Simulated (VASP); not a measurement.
A run of VASP 6.6.1:

File POSCAR:

```
Y2H2C
1.0
    3.5459309642      0.0000000000      0.0000000000
   -1.7729654821      3.0708662951      0.0000000000
    0.0000000000      0.0000000000      5.9073405000
Y H C
2 2 1
Direct
    0.3333333333      0.6666666667      0.2265000000
    0.6666666667      0.3333333333      0.7735000000
    0.3333333333      0.6666666667      0.6070000000
    0.6666666667      0.3333333333      0.3930000000
    0.0000000000      0.0000000000      0.0000000000
```

The input INCAR.step1:

```
SYSTEM = Y2H2C
ALGO     = Normal         ! electronic algorithm
EDIFF    = 1E-4           ! SCF threshold, eV
ENCUT    = 520            ! plane-wave cutoff, eV
GGA      = PE             ! functional
ISMEAR   = 0              ! smearing method
LASPH    = .True.         ! aspherical terms in the spheres
LCHARG   = .False.        ! write CHGCAR
LREAL    = .False.        ! projectors in reciprocal space
LWAVE    = .True.         ! write WAVECAR
NBANDS   = 22             ! bands
NELM     = 60             ! most SCF steps
PREC     = Accurate       ! precision mode
SIGMA    = 0.15           ! smearing width, eV
```

The input INCAR.step2:

```
SYSTEM = Y2H2C
ALGO     = Normal         ! electronic algorithm
EDIFF    = 1E-7           ! SCF threshold, eV
ENCUT    = 520            ! plane-wave cutoff, eV
ISIF     = 2              ! what is computed and relaxed
ISMEAR   = 0              ! smearing method
ISTART   = 1            
LASPH    = .True.         ! aspherical terms in the spheres
LCHARG   = .True.         ! write CHGCAR
LELF     = .True.         ! ELF
LMIXTAU  = .True.       
LREAL    = .False.        ! projectors in reciprocal space
LVHAR    = .True.       
LWAVE    = .False.        ! write WAVECAR
METAGGA  = R2SCAN         ! meta-GGA
NBANDS   = 22             ! bands
NELM     = 60             ! most SCF steps
PREC     = Accurate       ! precision mode
SIGMA    = 0.15           ! smearing width, eV
```

The input KPOINTS:

```
k-points
0
Gamma
  18 18 8
  0 0 0
```

Potentials or basis: VASP PAW PBE potentials, release 64 (Y_sv, H, C).

The run is started by

```bash
$ cat potpaw_PBE.64/Y_sv/POTCAR potpaw_PBE.64/H/POTCAR potpaw_PBE.64/C/POTCAR > POTCAR
$ cp INCAR.step1 INCAR
$ mpirun -np 1 vasp_std > vasp.out
$ cp INCAR.step2 INCAR
$ mpirun -np 1 vasp_std > vasp.out
```

Hardware: 1 thread of Oxide Virtual Turin-like Processor, on a shared host.

Estimate the wall time of this run.

It took 35 min on 1 thread of Oxide Virtual Turin-like Processor, with other jobs on the host, peak memory 0.48 GiB. Counts: k points 266.
